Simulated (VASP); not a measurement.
**GW on CdS (Greenockite)**

Aim: the quasiparticle gap of CdS (Greenockite), and what it costs to get it. The cell is of the wurtzite type, one of the forms listed for this formula. The start is a cell from a database of measured crystal structures.

Method: LDA; plane waves and PAW (Cd, S), in the first sound run; inputs show where later runs differ, in VASP 6.6.1.

The database entry behind the starting cell differs from later determinations by our own check (about 0.35 % long), so it need not match the best structure at ambient conditions.

### Step 1. The structure

The structure is hexagonal, space group P6_3mc (No. 186). The conventional cell has a = 4.150 Å, b = 4.150 Å, c = 6.737 Å, α = 90.00°, β = 90.00°, γ = 120.00°. Nearest to Cd lie 4 S at 2.53 to 2.54 Å. S has 4 Cd at 2.53 to 2.54 Å nearest. Farther neighbours and most contacts between anions are not listed.

As a file:

```cif
data_structure
_symmetry_space_group_name_H-M 'P6_3mc'
_symmetry_Int_Tables_number 186
_cell_length_a 4.1500
_cell_length_b 4.1500
_cell_length_c 6.7370
_cell_angle_alpha 90.000
_cell_angle_beta 90.000
_cell_angle_gamma 120.000
_cell_volume 100.48
loop_
_atom_site_label
_atom_site_type_symbol
_atom_site_symmetry_multiplicity
_atom_site_Wyckoff_symbol
_atom_site_fract_x
_atom_site_fract_y
_atom_site_fract_z
_atom_site_occupancy
Cd1 Cd 2 b 0.66667 0.33333 0.50000 1
S1 S 2 b 0.66667 0.33333 0.87500 1
```

### Step 2. Relaxation

The atoms are relaxed first inside the given cell, which is kept (ISIF = 2), since band edges depend on the positions.

Input file INCAR:

```
SYSTEM = CdS
PREC = Accurate
ENCUT = 400
EDIFF = 1E-06
NELM = 100
ISMEAR = 0
SIGMA = 0.05
LREAL = .FALSE.
ALGO = Normal
GGA = CA
NBANDS = 24
LWAVE = .FALSE.
LCHARG = .FALSE.
KPAR = 4
IBRION = 2
NSW = 60
ISIF = 2
EDIFFG = -0.01
```

Input file POSCAR:

```
CdS
1.0
    4.1500000000      0.0000000000      0.0000000000
   -2.0750000000      3.5940054257      0.0000000000
    0.0000000000      0.0000000000      6.7370000000
Cd S
2 2
Direct
    0.6666666667      0.3333333333      0.5000000000
    0.3333333333      0.6666666667      0.0000000000
    0.6666666667      0.3333333333      0.8750000000
    0.3333333333      0.6666666667      0.3750000000
```

Input file KPOINTS:

```
Automatic mesh
0
Gamma
6 6 3
0 0 0
```

The projector-augmented-wave data sets are Cd and S (PBE family, release 64).

Launch:

```sh
$ mpirun -np 4 vasp_std
```

What it wrote:

```text
[banner, memory and clock lines left out]
running    4 mpi-ranks, on    1 nodes
 distrk:  each k-point on    1 cores,    4 groups
 distr:  one band on    1 cores,    1 groups

 POSCAR found type information on POSCAR CdS
 POSCAR found :  2 types and       4 ions
|                                                                             |
|               ----> ADVICE to this user running VASP <----                  |
|                                                                             |
|     You enforced a specific xc type in the INCAR file but a different       |
|     [... a line on the potential file left out ...]
|     I HOPE YOU KNOW WHAT YOU ARE DOING!                                     |
|                                                                             |

 LDA part: xc-table for (Slater(with rela. corr.)+CA(PZ))
 , standard interpolation
 POSCAR, INCAR and KPOINTS ok, starting setup
 FFT: planning ... GRIDC
 FFT: planning ... GRID_SOFT
 FFT: planning ... GRID
 WAVECAR not read
 entering main loop
       N       E                     dE             d eps       ncg     rms          rms(c)
DAV:   1     0.210477903144E+03    0.21048E+03   -0.15172E+04   672   0.112E+03
DAV:   2    -0.551082508673E+01   -0.21599E+03   -0.20982E+03   776   0.306E+02
DAV:   3    -0.158516617686E+02   -0.10341E+02   -0.10310E+02   792   0.703E+01
DAV:   4    -0.159482663710E+02   -0.96605E-01   -0.96576E-01   848   0.654E+00
DAV:   5    -0.159499485278E+02   -0.16822E-02   -0.16821E-02   800   0.825E-01    0.993E+00
DAV:   6    -0.148969711818E+02    0.10530E+01   -0.24605E+00   912   0.182E+01    0.789E+00
DAV:   7    -0.148810272175E+02    0.15944E-01   -0.69425E-01   776   0.472E+00    0.395E+00
DAV:   8    -0.148718268091E+02    0.92004E-02   -0.10448E-01   824   0.330E+00    0.452E-01
DAV:   9    -0.148681510855E+02    0.36757E-02   -0.21574E-02   888   0.179E+00    0.111E-01
DAV:  10    -0.148681724345E+02   -0.21349E-04   -0.11808E-03   792   0.270E-01    0.786E-02
DAV:  11    -0.148681767863E+02   -0.43519E-05   -0.77775E-05   832   0.590E-02    0.719E-02
DAV:  12    -0.148681851213E+02   -0.83350E-05   -0.37199E-05   776   0.355E-02    0.214E-02
DAV:  13    -0.148681820420E+02    0.30793E-05   -0.87611E-06   816   0.190E-02    0.951E-03
DAV:  14    -0.148681819404E+02    0.10162E-06   -0.33634E-07   472   0.475E-03
   1 F= -.14868182E+02 E0= -.14868182E+02  d E =-.148682E+02
 curvature:   0.00 expect dE= 0.000E+00 dE for cont linesearch  0.000E+00
 trial: gam= 0.00000 g(F)=  0.775E-03 g(S)=  0.000E+00 ort = 0.000E+00 (trialstep = 0.100E+01)
 search vector abs. value=  0.775E-03
 bond charge predicted
       N       E                     dE             d eps       ncg     rms          rms(c)
DAV:   1    -0.148685539223E+02   -0.37188E-03   -0.21004E-01   672   0.273E+00    0.121E-01
DAV:   2    -0.148687815019E+02   -0.22758E-03   -0.25391E-03   840   0.313E-01    0.399E-02
DAV:   3    -0.148687762005E+02    0.53014E-05   -0.22135E-05   792   0.330E-02    0.276E-02
DAV:   4    -0.148687738007E+02    0.23998E-05   -0.14368E-05   864   0.185E-02    0.533E-03
DAV:   5    -0.148687738512E+02   -0.50540E-07   -0.23648E-06   688   0.787E-03
   2 F= -.14868774E+02 E0= -.14868774E+02  d E =-.591911E-03
 trial-energy change:   -0.000592  1 .order   -0.000595   -0.000775   -0.000414
 step:   2.1476(harm=  2.1476)  dis= 0.00657  next Energy=   -14.869015 (dE=-0.833E-03)
 bond charge predicted
       N       E                     dE             d eps       ncg     rms          rms(c)
DAV:   1    -0.148687270299E+02    0.46771E-04   -0.27661E-01   672   0.313E+00    0.141E-01
DAV:   2    -0.148690263138E+02   -0.29928E-03   -0.33500E-03   840   0.359E-01    0.447E-02
DAV:   3    -0.148690194514E+02    0.68624E-05   -0.29205E-05   784   0.379E-02    0.308E-02
DAV:   4    -0.148690164131E+02    0.30383E-05   -0.18238E-05   856   0.209E-02    0.603E-03
DAV:   5    -0.148690164815E+02   -0.68459E-07   -0.30052E-06   696   0.888E-03
   3 F= -.14869016E+02 E0= -.14869016E+02  d E =-.834541E-03
 curvature:  -1.07 expect dE=-0.255E-06 dE for cont linesearch -0.255E-06
 trial: gam=-0.01721 g(F)=  0.238E-06 g(S)=  0.000E+00 ort = 0.136E-04 (trialstep = 0.123E+01)
 search vector abs. value=  0.173E-09
 reached required accuracy - stopping structural energy minimisation
```

The job ended after 13 s (4 MPI ranks of AMD EPYC 7R43, shared host; peak memory 0.58 GiB; 51 s of CPU time).

Lines that name or quote the potential files are left out of all logs, and their timing lines are given in words.

OUTCAR, selected parts (step 2):

```text
ion  position               nearest neighbor table
   1  0.667  0.333  0.500-   3 2.53   4 2.54   4 2.54   4 2.54
   2  0.333  0.667  0.000-   4 2.53   3 2.54   3 2.54   3 2.54
   3  0.667  0.333  0.875-   1 2.53   2 2.54   2 2.54   2 2.54
   4  0.333  0.667  0.375-   2 2.53   1 2.54   1 2.54   1 2.54

  LATTYP: Found a hexagonal cell.
 ALAT       =     4.1500000000
 C/A-ratio  =     1.6233734940

 Subroutine GETGRP returns: Found 12 space group operations
 (whereof  6 operations were pure point group operations)

The static configuration has the point symmetry C_3v.
 The point group associated with its full space group is C_6v.

 Found     14 irreducible k-points:

   k-points           NKPTS =     14   k-points in BZ     NKDIM =     14   number of bands    NBANDS=     24

   dimension x,y,z NGX =    28 NGY =   28 NGZ =   48
   dimension x,y,z NGXF=    56 NGYF=   56 NGZF=   96

   ENCUT  =  400.0 eV  29.40 Ry    5.42 a.u.   6.77  6.77 10.99*2*pi/ulx,y,z

   NELECT =      36.0000    total number of electrons

 k-points in reciprocal lattice and weights: Automatic mesh
   0.00000000  0.00000000  0.00000000       0.009
   0.16666667  0.00000000  0.00000000       0.056
   0.33333333 -0.00000000  0.00000000       0.056
   0.50000000 -0.00000000  0.00000000       0.028
   0.16666667  0.16666667  0.00000000       0.056
   0.33333333  0.16666667  0.00000000       0.111
   0.33333333  0.33333333  0.00000000       0.019
   0.00000000  0.00000000  0.33333333       0.019
   0.16666667  0.00000000  0.33333333       0.111
[...]
0.33333333  0.16666667  0.33333333       0.222
   0.33333333  0.33333333  0.33333333       0.037

 average (electrostatic) potential at core
       1 -39.3401       2 -39.3401       3 -89.3913       4 -89.3913

 E-fermi :   1.2029

 k-point     1 :       0.0000    0.0000    0.0000
  band No.  band energies     occupation
    ...
     14       0.1795      2.00000
     15       0.1795      2.00000
     16       0.9077      2.00000
     17       0.9472      2.00000
     18       0.9472      2.00000
     19       1.8811      0.00000
     20       3.4846      0.00000
     21       7.2370      0.00000
     22       7.2370      0.00000
     23       7.5771      0.00000
    ...

 k-point     2 :       0.1667    0.0000    0.0000
  band No.  band energies     occupation
    ...
     14      -0.8237      2.00000
     15      -0.3191      2.00000
     16      -0.1431      2.00000
     17       0.7028      2.00000
     18       0.7553      2.00000
     19       3.0855      0.00000
     20       4.3782      0.00000
     21       6.5026      0.00000
     22       7.5785      0.00000
     23       7.6124      0.00000
    ...

 k-point     3 :       0.3333   -0.0000    0.0000
  band No.  band energies     occupation
    ...
     14      -2.0725      2.00000
     15      -1.6421      2.00000
     16      -0.6996      2.00000
     17       0.1139      2.00000
     18       0.3709      2.00000
     19       4.1677      0.00000
     20       4.7275      0.00000
     21       6.1256      0.00000
     22       6.9577      0.00000
     23       7.8823      0.00000
    ...

  Total       -1.8446875     -1.8446875     -1.7354379      0.0000000      0.0000000      0.0000000
  in kB      -29.4130473    -29.4130473    -27.6710912      0.0000000      0.0000000      0.0000000
  external PRESSURE =     -28.8323953 kB  Pullay stress =       0.0000000 kB

  energy-cutoff  :      400.00
  volume of cell :      100.48
      direct lattice vectors                 reciprocal lattice vectors
     4.150000000  0.000000000  0.000000000     0.240963855  0.139120547  0.000000000
    -2.075000000  3.594005426  0.000000000     0.000000000  0.278241094  0.000000000
     0.000000000  0.000000000  6.737000000     0.000000000  0.000000000  0.148434021

 POSITION                                       TOTAL-FORCE (eV/Angst)
 -----------------------------------------------------------------------------------
      2.07500      1.19800      3.36193        -0.000000      0.000000     -0.001110
     -0.00000      2.39600      6.73043         0.000000      0.000000     -0.001110
      2.07500      1.19800      5.90144         0.000000     -0.000000      0.001110
     -0.00000      2.39600      2.53294        -0.000000      0.000000      0.001110
 -----------------------------------------------------------------------------------
    total drift:                               -0.000000      0.000000     -0.000493

  FREE ENERGIE OF THE ION-ELECTRON SYSTEM (eV)
  ---------------------------------------------------
  free  energy   TOTEN  =       -14.8690164815 eV

  energy  without entropy=      -14.8690164815  energy(sigma->0) =      -14.86901648

 reached required accuracy - stopping structural energy minimisation

[... 3 further parts left out ...]
```

The PAW data sets were made with PBE, though LDA sets exist; this is a small mismatch. The run keeps the 12 symmetry operations of its start, so it cannot find a distortion of lower symmetry.

Step by step:

| step | energy less that of the first step (eV) | largest force (eV/Å) |
| --- | --- | --- |
| 1 | 0.0000 | 0.0634 |
| 2 | -0.0006 | 0.0339 |
| 3 | -0.0008 | 0.0011 |

Final coordinates:

```xyz
4
Lattice="4.1500 0.0000 0.0000 -2.0750 3.5940 0.0000 0.0000 0.0000 6.7370" Properties=species:S:1:pos:R:3 pbc="T T T"
Cd    2.0750    1.1980    3.3619
Cd    0.0000    2.3960   -0.0066
S     2.0750    1.1980    5.9014
S     0.0000    2.3960    2.5329
```

This step gave:

| Quantity | Value |
| --- | --- |
| free energy (TOTEN) | -14.87 eV |
| Fermi energy | 1.203 eV |
| pressure | -2.883 GPa |

At LDA, with these data sets, the largest force is down to 0.0011 eV/Å.

### Step 3. Empty bands

This step: LDA; plane waves and PAW (Cd_GW, S_GW) (VASP 6.6.1).

The next step needs empty bands that the ground-state run didn't converge, so the Hamiltonian is diagonalised exactly for NBANDS bands, in a single step. LOPTICS writes the k-derivatives of the orbitals (WAVEDER), which give the long-wavelength limit of the screening.

Input file INCAR:

```
SYSTEM = CdS
PREC = Accurate
ENCUT = 300
ISMEAR = 0
SIGMA = 0.01
LREAL = .FALSE.
GGA = CA
NBANDS = 164
ALGO = Exact
NELM = 1
LWAVE = .TRUE.
LCHARG = .FALSE.
LOPTICS = .TRUE.
NEDOS = 1000
CSHIFT = 0.1
```

Input file POSCAR:

```
CdS
1.0
    4.1500000000      0.0000000000      0.0000000000
   -2.0750000000      3.5940054257      0.0000000000
    0.0000000000      0.0000000000      6.7370000000
Cd S
2 2
Direct
    0.6666666667      0.3333333333      0.4990251040
    0.3333333333      0.6666666667      0.9990251040
    0.6666666667      0.3333333333      0.8759748960
    0.3333333333      0.6666666667      0.3759748960
```

Input file KPOINTS:

```
Automatic mesh
0
Gamma
3 3 2
0 0 0
```

PAW data sets: Cd_GW and S_GW (LDA family, release 64).

Launch:

```sh
$ mpirun -np 4 vasp_std
```

What it wrote:

```text
[banner, memory and clock lines left out]
running    4 mpi-ranks, on    1 nodes
 distrk:  each k-point on    4 cores,    1 groups
 distr:  one band on    1 cores,    4 groups

 POSCAR found type information on POSCAR CdS
 POSCAR found :  2 types and       4 ions
 LDA part: xc-table for (Slater(with rela. corr.)+CA(PZ))
 , standard interpolation
 found WAVECAR, reading the header
  number of bands has changed, file:    24 present:   164
  trying to continue reading WAVECAR, but it might fail
 POSCAR, INCAR and KPOINTS ok, starting setup
 FFT: planning ... GRIDC
 FFT: planning ... GRID_SOFT
 FFT: planning ... GRID
 reading WAVECAR
 random initialization beyond band           24
 the WAVECAR file was read successfully
 initial charge from wavefunction
 entering main loop
       N       E                     dE             d eps       ncg     rms          rms(c)
DIA:   1    -0.146830558234E+02   -0.14683E+02    0.00000E+00     0   0.000E+00
   1 F= -.14683056E+02 E0= -.14683056E+02  d E =-.256380E-38
 writing wavefunctions
 optical routines
 imaginary and real dielectric function
 recalculating local potential from charge density
 direction            1
 direction            2
 direction            3
```

Wall time 11 s (4 MPI ranks); peak memory 0.63 GiB; 41 s of CPU time.

OUTCAR, selected parts (step 3):

```text
 Found      6 irreducible k-points:

   k-points           NKPTS =      6   k-points in BZ     NKDIM =      6   number of bands    NBANDS=    164

   dimension x,y,z NGX =    24 NGY =   24 NGZ =   40
   dimension x,y,z NGXF=    48 NGYF=   48 NGZF=   80

   ENCUT  =  300.0 eV  22.05 Ry    4.70 a.u.   5.86  5.86  9.51*2*pi/ulx,y,z

   NELECT =      36.0000    total number of electrons

 E-fermi :   2.4378

 k-point     1 :       0.0000    0.0000    0.0000
  band No.  band energies     occupation
    ...
     14       1.5798      2.00000
     15       1.5798      2.00000
     16       2.2986      2.00000
     17       2.3475      2.00000
     18       2.3475      2.00000
     19       3.2497      0.00000
     20       4.8434      0.00000
     21       8.5838      0.00000
     22       8.5838      0.00000
     23       8.9100      0.00000
    ...

 k-point     2 :       0.3333    0.0000    0.0000
  band No.  band energies     occupation
    ...
     14      -0.6796      2.00000
     15      -0.2497      2.00000
     16       0.6999      2.00000
     17       1.5054      2.00000
     18       1.7702      2.00000
     19       5.5374      0.00000
     20       6.0900      0.00000
     21       7.4804      0.00000
     22       8.3124      0.00000
     23       9.2257      0.00000
    ...

  Total       -1.7113588     -1.7113588     -2.1905927      0.0000000      0.0000000     -0.0000000
  in kB      -27.2871568    -27.2871568    -34.9284123      0.0000000      0.0000000     -0.0000000
  external PRESSURE =     -29.8342420 kB  Pullay stress =       0.0000000 kB

  energy-cutoff  :      300.00
  volume of cell :      100.48
      direct lattice vectors                 reciprocal lattice vectors
     4.150000000  0.000000000  0.000000000     0.240963855  0.139120547  0.000000000
    -2.075000000  3.594005426  0.000000000     0.000000000  0.278241094  0.000000000
     0.000000000  0.000000000  6.737000000     0.000000000  0.000000000  0.148434021

 POSITION                                       TOTAL-FORCE (eV/Angst)
 -----------------------------------------------------------------------------------
      2.07500      1.19800      3.36193         0.000000     -0.000000      0.049558
     -0.00000      2.39600      6.73043         0.000000      0.000000      0.049558
      2.07500      1.19800      5.90144         0.000000     -0.000000     -0.049558
     -0.00000      2.39600      2.53294        -0.000000      0.000000     -0.049558
 -----------------------------------------------------------------------------------
    total drift:                               -0.000000     -0.000000      0.000475

  FREE ENERGIE OF THE ION-ELECTRON SYSTEM (eV)
  ---------------------------------------------------
  free  energy   TOTEN  =       -14.6830558234 eV

  energy  without entropy=      -14.6830558234  energy(sigma->0) =      -14.68305582

 plasma frequency squared (from intraband transitions) (eV^2)
  --------------------------------------------------------------------------------------
       0.000       0.000       0.000
       0.000       0.000       0.000
       0.000       0.000       0.000

[... 3 parts as in an earlier step ...]

[... 7 further parts left out ...]
```

The gap is read on the k-mesh alone, so it is an upper bound where the band edges lie off the mesh.

A gap read on the k-mesh alone can miss the band edges.

This step gave:

```
gap on the k-mesh              : 0.9022 eV
least direct gap on the k-mesh : 0.9022 eV
```

WAVECAR now holds 164 bands for 36 electrons. Its independent-particle dielectric tensor has xx, yy, zz = 24.4, 24.4, 20.4 on this mesh, which isn't tested for convergence in mesh or bands and lacks local fields.

(Continued in part 2 of 3.)

[Lines on the potential files, build, host, timing and source positions are cut from VASP's logs without a mark.]

[Logs are printed without paths, hosts, clocks, repeated set-up lines and the standing remarks that a program may print on its own settings, such as how far it seeks lower states.]

[Hosts, paths, dates, database ids (printed as entryN), source tags and the programs' standing remarks are cut or masked in the printed files.]

[Pressures printed for these runs are not shown converged in the cutoff: they can be off by several GPa and have the wrong sign.]

[In band tables of VASP the shares of atoms and orbitals are scaled to a sum of 1 inside the atoms' spheres.]
